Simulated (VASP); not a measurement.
# Gap of HfO2, level by level, part 4 of 6

How does the gap of HfO2 depend on the functional? The start is a cell from a database of measured crystal structures.

VASP 6.6.1, plane waves and PAW; the level of theory is named at each step.

Still holding for the runs below: Spin-orbit coupling is off here; it can split and shift levels that hold much weight on Hf by tenths of an eV or more.

So far, least gap on mesh and path (eV): step 2 (bands, level LDA, k 3×3×3) 3.93; step 3 (bands, level PBEsol, k 3×3×3) 4.01; step 4 (bands, level PBE, k 3×3×3) 4.11; step 5 (bands, level r2SCAN, k 3×3×3) 4.62; step 6 (bands, level TB-mBJ, k 3×3×3) 5.74.

### 7. Bands with AM05, k 3×3×3

This step: AM05; plane waves and PAW (Hf_pv, O) (VASP 6.6.1).

AM05 is built from the electron gas and the surface model, and does well on lattice constants.

File INCAR:

```
SYSTEM = HfO2
PREC = Accurate
ENCUT = 520
EDIFF = 1E-06
NELM = 100
ISMEAR = 0
SIGMA = 0.02
LREAL = .FALSE.
ALGO = Normal
GGA = AM
NBANDS = 72
LASPH = .TRUE.
LORBIT = 11
LWAVE = .FALSE.
LCHARG = .FALSE.
KPAR = 2
NCORE = 4
```

File POSCAR:

```
HfO2
1.0
    5.1180000000      0.0000000000      0.0000000000
    0.0000000000      5.1857000000      0.0000000000
   -0.8586630598      0.0000000000      5.2138671406
Hf O
4 8
Direct
    0.2755000000      0.0397000000      0.2080000000
    0.7245000000      0.5397000000      0.2920000000
    0.7245000000      0.9603000000      0.7920000000
    0.2755000000      0.4603000000      0.7080000000
    0.4487000000      0.7581000000      0.4801000000
    0.5513000000      0.2581000000      0.0199000000
    0.5513000000      0.2419000000      0.5199000000
    0.4487000000      0.7419000000      0.9801000000
    0.0742000000      0.3316000000      0.3467000000
    0.9258000000      0.8316000000      0.1533000000
    0.9258000000      0.6684000000      0.6533000000
    0.0742000000      0.1684000000      0.8467000000
```

File KPOINTS:

```
Automatic mesh
0
Gamma
3 3 3
0 0 0
```

File KPOINTS_OPT:

```
Line mode
12
Line-mode
Reciprocal
  0.00000000   0.00000000   0.00000000 GAMMA
  0.00000000   0.00000000   0.50000000 Y

  0.00000000   0.00000000   0.50000000 Y
 -0.43273102   0.00000000   0.57260065 H

 -0.43273102   0.00000000   0.57260065 H
 -0.50000000   0.00000000   0.50000000 C

 -0.50000000   0.00000000   0.50000000 C
 -0.50000000   0.50000000   0.50000000 E

 -0.50000000   0.50000000   0.50000000 E
 -0.56726898   0.50000000   0.42739935 M1

 -0.56726898   0.50000000   0.42739935 M1
 -0.50000000   0.50000000   0.00000000 A

 -0.50000000   0.50000000   0.00000000 A
 -0.50000000   0.00000000   0.00000000 X

 -0.50000000   0.00000000   0.00000000 X
 -0.56726898   0.00000000   0.42739935 H1

 -0.43273102   0.50000000   0.57260065 M
  0.00000000   0.50000000   0.50000000 D

  0.00000000   0.50000000   0.50000000 D
  0.00000000   0.50000000   0.00000000 Z

  0.00000000   0.00000000   0.50000000 Y
  0.00000000   0.50000000   0.50000000 D
```

PAW data sets: Hf_pv and O (PBE family, release 64).

On the command line:

```console
$ mpirun -np 8 vasp_std
```

Output:

```text
[... set-up lines as in an earlier step ...]
 entering main loop
       N       E                     dE             d eps       ncg     rms          rms(c)
DAV:   1     0.518729713123E+03    0.51873E+03   -0.47965E+04  1440   0.122E+03
DAV:   2    -0.109363063780E+03   -0.62809E+03   -0.59731E+03  1680   0.343E+02
DAV:   3    -0.143548061647E+03   -0.34185E+02   -0.33926E+02  1736   0.701E+01
DAV:   4    -0.143885265587E+03   -0.33720E+00   -0.33693E+00  1704   0.737E+00
[...]
DAV:  14    -0.124588509474E+03   -0.50369E-05   -0.66039E-06  1520   0.112E-02    0.451E-03
DAV:  15    -0.124588510555E+03   -0.10812E-05   -0.91228E-07  1344   0.414E-03    0.270E-02
DAV:  16    -0.124588510446E+03    0.10907E-06   -0.33316E-07  1104   0.238E-03
   1 F= -.12458851E+03 E0= -.12458851E+03  d E =-.185461E-40
 Start KPOINTS_OPT (optional k-point list driver)
k-point batch [1-10\132]
       N       E                     dE             ncg
DAV:   1    -0.205974801528E+04   -0.81884E+04     1440
DAV:   2    -0.787812110128E+04   -0.58184E+04     1664
DAV:   3    -0.822171158288E+04   -0.34359E+03     1760
DAV:   4    -0.822622853267E+04   -0.45169E+01     1720
DAV:   5    -0.822632410255E+04   -0.95570E-01     1864
DAV:   6    -0.822632698949E+04   -0.28869E-02     1776
DAV:   7    -0.822632709836E+04   -0.10887E-03     1888
DAV:   8    -0.822632710366E+04   -0.53075E-05     1416
DAV:   9    -0.822632710395E+04   -0.28989E-06     1136
[...]
k-point batch [131-132\132]
       N       E                     dE             ncg
DAV:   1     0.149869799271E+05   -0.46252E+04      288
DAV:   2     0.138076671080E+05   -0.11793E+04      320
DAV:   3     0.137391180319E+05   -0.68549E+02      352
DAV:   4     0.137382099968E+05   -0.90804E+00      344
DAV:   5     0.137381917833E+05   -0.18213E-01      384
DAV:   6     0.137381913761E+05   -0.40721E-03      352
DAV:   7     0.137381913654E+05   -0.10730E-04      384
DAV:   8     0.137381913652E+05   -0.17532E-06      288
```

Elapsed: 2.3 min, on 8 MPI ranks of Intel Xeon Platinum 8259CL at 2.50GHz (Skylake/Cascade Lake), shared host; peak memory 1.6 GiB.

From OUTCAR (step 7):

```text
  Total       -3.9133092     -4.4992924     -3.3948542      0.0000000      0.0000000     -0.2297980
  in kB      -45.3092752    -52.0939359    -39.3064729      0.0000000      0.0000000     -2.6606594
  external PRESSURE =     -45.5698947 kB  Pullay stress =       0.0000000 kB

 POSITION                                       TOTAL-FORCE (eV/Angst)
 -----------------------------------------------------------------------------------
      1.23141      0.20587      1.08448         0.140474      0.100554     -0.024509
      3.45726      2.79872      1.52245        -0.140474      0.100554      0.024509
      3.02793      4.97983      4.12938        -0.140474     -0.100554      0.024509
      0.80208      2.38698      3.69142         0.140474     -0.100554     -0.024509
      1.88420      3.93128      2.50318        -0.014227     -0.033522     -0.087413
      2.80447      1.33843      0.10376         0.014227     -0.033522      0.087413
      2.37513      1.25442      2.71069         0.014227      0.033522      0.087413
      1.45487      3.84727      5.11011        -0.014227      0.033522     -0.087413
      0.08206      1.71958      1.80765        -0.375224      0.192052     -0.038131
      4.60661      4.31243      0.79929         0.375224      0.192052      0.038131
      4.17728      3.46612      3.40622         0.375224     -0.192052      0.038131
     -0.34727      0.87327      4.41458        -0.375224     -0.192052     -0.038131
 -----------------------------------------------------------------------------------
    total drift:                                0.000000     -0.000000      0.000000

  FREE ENERGIE OF THE ION-ELECTRON SYSTEM (eV)
  ---------------------------------------------------
  free  energy   TOTEN  =      -124.5885104460 eV

  energy  without entropy=     -124.5885104460  energy(sigma->0) =     -124.58851045

[... 2 parts as in an earlier step ...]

[... 1 further part left out ...]
[key lines of the parts left out:]
E-fermi :   3.1660
```

The electronic bands at the labelled points (eV, zero at the valence-band top; v1 is the highest filled band, c1 the lowest empty one):

```tsv
point	v4	v3	v2	v1	c1	c2	c3	c4
Γ	-0.54	-0.52	-0.17	0.00	4.48	5.02	5.23	5.43
0.55 of the way	-0.75	-0.61	-0.38	-0.26	4.59	4.90	5.03	5.44
Y	-0.81	-0.81	-0.49	-0.49	4.74	4.74	5.15	5.15
0.45 of the way	-0.91	-0.77	-0.52	-0.37	4.47	4.71	5.12	5.30
H	-1.06	-0.75	-0.64	-0.35	4.27	4.47	5.39	5.51
0.45 of the way	-1.04	-0.85	-0.59	-0.42	4.31	4.42	5.44	5.52
C	-0.97	-0.97	-0.50	-0.50	4.36	4.36	5.49	5.49
0.45 of the way	-0.85	-0.85	-0.61	-0.61	4.38	4.38	5.39	5.39
E	-1.04	-1.04	-0.74	-0.74	4.54	4.54	5.23	5.23
0.45 of the way	-1.03	-1.03	-0.74	-0.74	4.54	4.54	5.24	5.24
M1	-1.03	-1.03	-0.71	-0.71	4.56	4.56	5.26	5.26
0.45 of the way	-1.05	-1.05	-0.69	-0.69	4.67	4.67	5.24	5.24
A	-0.89	-0.89	-0.58	-0.58	4.77	4.77	5.21	5.21
0.45 of the way	-0.95	-0.65	-0.64	-0.38	4.41	4.70	5.20	5.43
X	-0.69	-0.57	-0.49	-0.09	4.04	5.09	5.17	5.22
0.45 of the way	-0.84	-0.84	-0.52	-0.05	4.10	4.84	5.19	5.41
H1	-1.06	-0.75	-0.64	-0.35	4.27	4.47	5.39	5.51
jump to M	-1.03	-1.03	-0.71	-0.71	4.56	4.56	5.26	5.26
0.45 of the way	-0.95	-0.95	-0.64	-0.64	4.64	4.64	5.34	5.34
D	-0.91	-0.91	-0.63	-0.63	4.91	4.91	5.07	5.07
0.45 of the way	-0.79	-0.79	-0.54	-0.54	4.99	4.99	5.22	5.22
Z	-0.80	-0.80	-0.42	-0.42	5.03	5.03	5.52	5.52
jump to Y	-0.81	-0.81	-0.49	-0.49	4.74	4.74	5.15	5.15
0.45 of the way	-0.79	-0.79	-0.59	-0.59	4.79	4.79	5.24	5.24
D	-0.91	-0.91	-0.63	-0.63	4.91	4.91	5.07	5.07
```

Of the projections kept (Hf, O), the largest for each band there, as a share of the weight inside these atoms' spheres; weight between the spheres isn't counted:

```tsv
point	v4	v3	v2	v1	c1	c2	c3	c4
Γ	O 0.92	O 0.88	O 0.92	O 1.00	Hf 0.95	Hf 0.98	Hf 0.85	Hf 0.90
Y	O 0.84	O 0.84	O 0.93	O 0.93	Hf 0.84	Hf 0.84	Hf 0.94	Hf 0.94
H	O 0.85	O 0.94	O 0.86	O 0.93	Hf 0.88	Hf 0.88	Hf 0.85	Hf 0.85
C	O 0.88	O 0.88	O 0.91	O 0.91	Hf 0.88	Hf 0.88	Hf 0.83	Hf 0.83
E	O 0.83	O 0.83	O 0.86	O 0.86	Hf 0.85	Hf 0.85	Hf 0.91	Hf 0.91
M1	O 0.83	O 0.83	O 0.87	O 0.87	Hf 0.85	Hf 0.85	Hf 0.91	Hf 0.91
```

The gap is 4.04 eV, indirect, from Γ to X. Against LDA that is +0.11 eV; the cost is about the same.

### 8. Bands with BLYP, k 3×3×3

This step: BLYP; plane waves and PAW (Hf_pv, O) (VASP 6.6.1).

BLYP comes from molecular chemistry and underbinds dense solids.

INCAR: that of step 7 with these lines changed.

```diff
@@ -9,3 +9,7 @@
 ALGO = Normal
-GGA = AM
+GGA = B5
+ALDAX = 1
+AGGAX = 1
+AGGAC = 1
+ALDAC = 0
 NBANDS = 72
```

POSCAR is that of step 7.

KPOINTS is that of step 7.

KPOINTS_OPT is that of step 7.

On the command line:

```console
$ mpirun -np 8 vasp_std
```

Output:

```text
[banner, memory and clock lines left out]
running    8 mpi-ranks, on    1 nodes
[...]
[... a notice as in an earlier step ...]

 LDA part: xc-table for (Slater(with rela. corr.)+VWN5), standard interpolation
 POSCAR, INCAR and KPOINTS ok, starting setup
[...]
entering main loop
       N       E                     dE             d eps       ncg     rms          rms(c)
DAV:   1     0.531356224325E+03    0.53136E+03   -0.48247E+04  1440   0.123E+03
DAV:   2    -0.107370140981E+03   -0.63873E+03   -0.60873E+03  1680   0.345E+02
DAV:   3    -0.141905578159E+03   -0.34535E+02   -0.34288E+02  1728   0.710E+01
DAV:   4    -0.142251133063E+03   -0.34555E+00   -0.34531E+00  1696   0.751E+00
[...]
DAV:  12    -0.116750882126E+03   -0.47597E-04   -0.79217E-05  1768   0.455E-02    0.747E-02
DAV:  13    -0.116750896957E+03   -0.14831E-04   -0.19049E-05  1640   0.197E-02    0.258E-02
DAV:  14    -0.116750897895E+03   -0.93828E-06   -0.23341E-06  1520   0.960E-03
   1 F= -.11675090E+03 E0= -.11675090E+03  d E =-.208030E-55
 Start KPOINTS_OPT (optional k-point list driver)
k-point batch [1-10\132]
       N       E                     dE             ncg
DAV:   1    -0.158361153322E+04   -0.77123E+04     1440
DAV:   2    -0.743240670004E+04   -0.58488E+04     1664
DAV:   3    -0.777747261631E+04   -0.34507E+03     1744
DAV:   4    -0.778218967441E+04   -0.47171E+01     1752
DAV:   5    -0.778229732207E+04   -0.10765E+00     1872
DAV:   6    -0.778230046905E+04   -0.31470E-02     1752
DAV:   7    -0.778230057913E+04   -0.11008E-03     1880
DAV:   8    -0.778230058349E+04   -0.43507E-05     1472
DAV:   9    -0.778230058369E+04   -0.20033E-06     1104
[...]
k-point batch [131-132\132]
       N       E                     dE             ncg
DAV:   1     0.150827732280E+05   -0.45294E+04      288
DAV:   2     0.138971765020E+05   -0.11856E+04      320
DAV:   3     0.138283011322E+05   -0.68875E+02      352
DAV:   4     0.138273478711E+05   -0.95326E+00      360
DAV:   5     0.138273321311E+05   -0.15740E-01      336
DAV:   6     0.138273316389E+05   -0.49220E-03      376
DAV:   7     0.138273316237E+05   -0.15209E-04      352
DAV:   8     0.138273316230E+05   -0.68428E-06      320
```

Wall time 2.3 min (8 MPI ranks); peak memory 1.6 GiB.

Parts of OUTCAR (step 8):

```text
  Total        8.3458981      7.5115741      8.9465732      0.0000000      0.0000000      0.5273212
  in kB       96.6309007     86.9708882    103.5856680      0.0000000      0.0000000      6.1054572
  external PRESSURE =      95.7291523 kB  Pullay stress =       0.0000000 kB

 POSITION                                       TOTAL-FORCE (eV/Angst)
 -----------------------------------------------------------------------------------
      1.23141      0.20587      1.08448         0.158433     -0.059041      0.078518
      3.45726      2.79872      1.52245        -0.158433     -0.059041     -0.078518
      3.02793      4.97983      4.12938        -0.158433      0.059041     -0.078518
      0.80208      2.38698      3.69142         0.158433      0.059041      0.078518
      1.88420      3.93128      2.50318        -0.183438     -0.030828     -0.076117
      2.80447      1.33843      0.10376         0.183438     -0.030828      0.076117
      2.37513      1.25442      2.71069         0.183438      0.030828      0.076117
      1.45487      3.84727      5.11011        -0.183438      0.030828     -0.076117
      0.08206      1.71958      1.80765        -0.437922      0.161729     -0.177639
      4.60661      4.31243      0.79929         0.437922      0.161729      0.177639
      4.17728      3.46612      3.40622         0.437922     -0.161729      0.177639
     -0.34727      0.87327      4.41458        -0.437922     -0.161729     -0.177639
 -----------------------------------------------------------------------------------
    total drift:                                0.000000     -0.000000      0.000000

  FREE ENERGIE OF THE ION-ELECTRON SYSTEM (eV)
  ---------------------------------------------------
  free  energy   TOTEN  =      -116.7508978949 eV

  energy  without entropy=     -116.7508978949  energy(sigma->0) =     -116.75089789

[... 2 parts as in an earlier step ...]

[... 1 further part left out ...]
[key lines of the parts left out:]
E-fermi :   3.6544
```

At this level the cell is under a pressure of 9.6 GPa, so at these settings it is away from equilibrium.

Electronic bands along the path, in eV, zero at the valence-band top; v1 is the highest filled band, c1 the lowest empty one:

```tsv
point	v4	v3	v2	v1	c1	c2	c3	c4
Γ	-0.55	-0.52	-0.17	0.00	4.57	5.10	5.28	5.51
0.55 of the way	-0.73	-0.60	-0.38	-0.25	4.66	4.97	5.11	5.50
Y	-0.80	-0.80	-0.48	-0.48	4.80	4.80	5.23	5.23
0.45 of the way	-0.90	-0.76	-0.51	-0.36	4.55	4.80	5.18	5.37
H	-1.05	-0.74	-0.63	-0.34	4.37	4.57	5.45	5.59
0.45 of the way	-1.03	-0.83	-0.58	-0.40	4.41	4.52	5.51	5.60
C	-0.95	-0.95	-0.49	-0.49	4.46	4.46	5.56	5.56
0.45 of the way	-0.83	-0.83	-0.60	-0.60	4.49	4.49	5.47	5.47
E	-1.02	-1.02	-0.72	-0.72	4.63	4.63	5.32	5.32
0.45 of the way	-1.01	-1.01	-0.72	-0.72	4.63	4.63	5.33	5.33
M1	-1.00	-1.00	-0.70	-0.70	4.65	4.65	5.35	5.35
0.45 of the way	-1.03	-1.03	-0.68	-0.68	4.76	4.76	5.32	5.32
A	-0.88	-0.88	-0.57	-0.57	4.86	4.86	5.29	5.29
0.45 of the way	-0.93	-0.64	-0.63	-0.37	4.51	4.80	5.28	5.51
X	-0.68	-0.57	-0.48	-0.09	4.16	5.17	5.25	5.32
0.45 of the way	-0.83	-0.83	-0.51	-0.05	4.21	4.93	5.27	5.48
H1	-1.05	-0.74	-0.63	-0.34	4.37	4.57	5.45	5.59
jump to M	-1.00	-1.00	-0.70	-0.70	4.65	4.65	5.35	5.35
0.45 of the way	-0.93	-0.93	-0.63	-0.63	4.73	4.73	5.41	5.41
D	-0.90	-0.90	-0.62	-0.62	5.00	5.00	5.13	5.13
0.45 of the way	-0.78	-0.78	-0.53	-0.53	5.07	5.07	5.28	5.28
Z	-0.79	-0.79	-0.42	-0.42	5.12	5.12	5.58	5.58
jump to Y	-0.80	-0.80	-0.48	-0.48	4.80	4.80	5.23	5.23
0.45 of the way	-0.78	-0.78	-0.58	-0.58	4.85	4.85	5.31	5.31
D	-0.90	-0.90	-0.62	-0.62	5.00	5.00	5.13	5.13
```

Of the projections kept (Hf, O), the largest for each band there, as a share of the weight inside these atoms' spheres; weight between the spheres isn't counted:

```tsv
point	v4	v3	v2	v1	c1	c2	c3	c4
Γ	O 0.92	O 0.89	O 0.92	O 1.00	Hf 0.95	Hf 0.98	Hf 0.86	Hf 0.91
Y	O 0.85	O 0.85	O 0.93	O 0.93	Hf 0.85	Hf 0.85	Hf 0.95	Hf 0.95
H	O 0.85	O 0.94	O 0.87	O 0.94	Hf 0.88	Hf 0.89	Hf 0.85	Hf 0.85
C	O 0.88	O 0.88	O 0.91	O 0.91	Hf 0.89	Hf 0.89	Hf 0.83	Hf 0.83
E	O 0.84	O 0.84	O 0.87	O 0.87	Hf 0.86	Hf 0.86	Hf 0.92	Hf 0.92
M1	O 0.84	O 0.84	O 0.88	O 0.88	Hf 0.86	Hf 0.86	Hf 0.92	Hf 0.92
```

The gap is 4.16 eV, indirect, from Γ to X. Against LDA that is +0.23 eV; the cost is about the same.

### 9. Starting orbitals for the hybrid

This step: PBE; plane waves and PAW (Hf_pv, O) (VASP 6.6.1).

A hybrid converges badly from random orbitals, so a cheap semilocal run writes a WAVECAR on the same mesh first.

File INCAR:

```
SYSTEM = HfO2
PREC = Accurate
ENCUT = 520
EDIFF = 1E-05
NELM = 100
ISMEAR = 0
SIGMA = 0.02
LREAL = .FALSE.
ALGO = Normal
GGA = PE
NBANDS = 56
LASPH = .TRUE.
LORBIT = 11
LWAVE = .TRUE.
LCHARG = .FALSE.
KPAR = 2
NCORE = 4
```

POSCAR is that of step 8.

KPOINTS is that of step 8.

On the command line:

```console
$ mpirun -np 8 vasp_std
```

Output:

```text
[... set-up lines as in an earlier step ...]
 entering main loop
       N       E                     dE             d eps       ncg     rms          rms(c)
DAV:   1     0.575163523422E+03    0.57516E+03   -0.50311E+04  1120   0.157E+03
DAV:   2    -0.108732245587E+03   -0.68390E+03   -0.66165E+03  1424   0.410E+02
DAV:   3    -0.143352243872E+03   -0.34620E+02   -0.34487E+02  1312   0.846E+01
DAV:   4    -0.143800774958E+03   -0.44853E+00   -0.44776E+00  1408   0.105E+01
DAV:   5    -0.143807648928E+03   -0.68740E-02   -0.68723E-02  1344   0.122E+00    0.108E+02
DAV:   6    -0.122310456022E+03    0.21497E+02   -0.11054E+02  1232   0.420E+01    0.901E+01
DAV:   7    -0.122073593761E+03    0.23686E+00   -0.54589E+00  1368   0.113E+01    0.539E+01
DAV:   8    -0.122069591049E+03    0.40027E-02   -0.54205E-01  1312   0.416E+00    0.123E+01
DAV:   9    -0.122027730632E+03    0.41860E-01   -0.18480E-01  1288   0.219E+00    0.426E+00
DAV:  10    -0.122026829511E+03    0.90112E-03   -0.15937E-02  1408   0.620E-01    0.450E-01
DAV:  11    -0.122026883509E+03   -0.53998E-04   -0.17490E-03  1352   0.238E-01    0.289E-01
DAV:  12    -0.122027088126E+03   -0.20462E-03   -0.48835E-04  1312   0.106E-01    0.188E-01
DAV:  13    -0.122027093612E+03   -0.54859E-05   -0.10021E-04  1368   0.443E-02    0.110E-01
DAV:  14    -0.122027097289E+03   -0.36769E-05   -0.14260E-05   968   0.209E-02
   1 F= -.12202710E+03 E0= -.12202710E+03  d E =-.217342E-12
 writing wavefunctions
```

Wall time 15 s (8 MPI ranks); peak memory 1.3 GiB; 90 s of CPU time.

Parts of OUTCAR (step 9):

```text
   k-points           NKPTS =     10   k-points in BZ     NKDIM =     10   number of bands    NBANDS=     56

   NELECT =      88.0000    total number of electrons

 E-fermi :   3.1743

 k-point     1 :       0.0000    0.0000    0.0000
  band No.  band energies     occupation
    ...
     40       2.1004      2.00000
     41       2.5391      2.00000
     42       2.5592      2.00000
     43       2.9139      2.00000
     44       3.0818      2.00000
     45       7.6243      0.00000
     46       8.1820      0.00000
     47       8.3652      0.00000
     48       8.5829      0.00000
     49       8.7562      0.00000
    ...

  Total        2.3344068      1.7126859      2.8612460      0.0000000      0.0000000      0.2255127
  in kB       27.0283477     19.8299067     33.1282241      0.0000000      0.0000000      2.6110428
  external PRESSURE =      26.6621595 kB  Pullay stress =       0.0000000 kB

 POSITION                                       TOTAL-FORCE (eV/Angst)
 -----------------------------------------------------------------------------------
      1.23141      0.20587      1.08448         0.160218      0.017806      0.030844
      3.45726      2.79872      1.52245        -0.160218      0.017806     -0.030844
      3.02793      4.97983      4.12938        -0.160218     -0.017806     -0.030844
      0.80208      2.38698      3.69142         0.160218     -0.017806      0.030844
      1.88420      3.93128      2.50318        -0.114330     -0.031828     -0.079076
      2.80447      1.33843      0.10376         0.114330     -0.031828      0.079076
      2.37513      1.25442      2.71069         0.114330      0.031828      0.079076
      1.45487      3.84727      5.11011        -0.114330      0.031828     -0.079076
      0.08206      1.71958      1.80765        -0.404138      0.180885     -0.117369
      4.60661      4.31243      0.79929         0.404138      0.180885      0.117369
      4.17728      3.46612      3.40622         0.404138     -0.180885      0.117369
     -0.34727      0.87327      4.41458        -0.404138     -0.180885     -0.117369
 -----------------------------------------------------------------------------------
    total drift:                                0.000000     -0.000000      0.000000

  FREE ENERGIE OF THE ION-ELECTRON SYSTEM (eV)
  ---------------------------------------------------
  free  energy   TOTEN  =      -122.0270972889 eV

  energy  without entropy=     -122.0270972889  energy(sigma->0) =     -122.02709729

[... 8 parts as in an earlier step ...]

[... 8 further parts left out ...]
```

The gap is read on the k-mesh alone, so it is an upper bound where the band edges lie off the mesh, and a coarse mesh can show a gap where there is none.

A gap read on the k-mesh alone can miss the band edges.

Numbers from this step:

- bands: 56
- free energy (TOTEN): -122.0271 eV
- Fermi energy: 3.174 eV
- pressure: 2.666 GPa
- conduction bottom at k: 0.3333, 0, 0
- least direct gap at k: 0.3333, 0, 0
- gap on the k-mesh: 4.261 eV
- least direct gap on the k-mesh: 4.327 eV

Force by atom:

```tsv
atom	x (eV/Å)	y (eV/Å)	z (eV/Å)	size
Hf1	0.160	0.018	0.031	0.164
Hf2	-0.160	0.018	-0.031	0.164
Hf3	-0.160	-0.018	-0.031	0.164
Hf4	0.160	-0.018	0.031	0.164
O5	-0.114	-0.032	-0.079	0.143
O6	0.114	-0.032	0.079	0.143
O7	0.114	0.032	0.079	0.143
O8	-0.114	0.032	-0.079	0.143
O9	-0.404	0.181	-0.117	0.458
O10	0.404	0.181	0.117	0.458
O11	0.404	-0.181	0.117	0.458
O12	-0.404	-0.181	-0.117	0.458
```

(Continued in part 5 of 6.)

[Lines on the potential files, build, host, timing and source positions are cut from VASP's logs without a mark.]

[Logs are printed without paths, hosts, clocks, repeated set-up lines and the standing remarks that a program may print on its own settings, such as how far it seeks lower states.]

[Hosts, paths, dates, database ids (printed as entryN), source tags and the programs' standing remarks are cut or masked in the printed files.]

[A measured line is paired with the nearest computed mode of its activity, which favours agreement.]

[In band tables of VASP the shares of atoms and orbitals are scaled to a sum of 1 inside the atoms' spheres.]
